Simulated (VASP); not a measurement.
A run of VASP 6.6.1:

Contents of INCAR:

```
PREC = Accurate
ENCUT = 600
EDIFF = 1E-7
ISMEAR = -1
SIGMA = 0.05
LREAL = F
LASPH = T
NELM = 100
ALGO = Normal
ISIF = 3
LWAVE = F
LCHARG = F
GGA = PS
IBRION = 2
NSW = 40
EDIFFG = -0.005
```

The input KPOINTS:

```
regular mesh
0
Gamma
  6 6 3
```

File POSCAR:

```
HfTeSe
1.0
    3.8840129109      0.0000000000      0.0000000000
   -1.9420064555      3.3636538495      0.0000000000
    0.0000000000      0.0000000000      6.7695796500
Hf Te Se
1 1 1
Direct
    0.0000000000      0.0000000000      0.9817656800
    0.6666666667      0.3333333333      0.2507150000
    0.3333333333      0.6666666667      0.7675193100
```

Potentials or basis: VASP PAW PBE potentials, release 64 (Hf_pv, Te, Se).

Command:

```bash
$ cat potpaw_PBE.64/Hf_pv/POTCAR potpaw_PBE.64/Te/POTCAR potpaw_PBE.64/Se/POTCAR > POTCAR
$ mpirun -np 1 vasp_std > vasp.out
```

Hardware: 1 thread of Intel(R) Xeon(R) Platinum 8375C CPU @ 2.90GHz (Ice Lake), on a shared host.

Task: How long does it take, and how much memory?

Result: It took 4.9 min on 1 thread of Intel(R) Xeon(R) Platinum 8375C CPU @ 2.90GHz (Ice Lake), with other jobs on the host, peak memory 0.25 GiB. Counts: scf iterations 179, k points 17, ion steps 23.
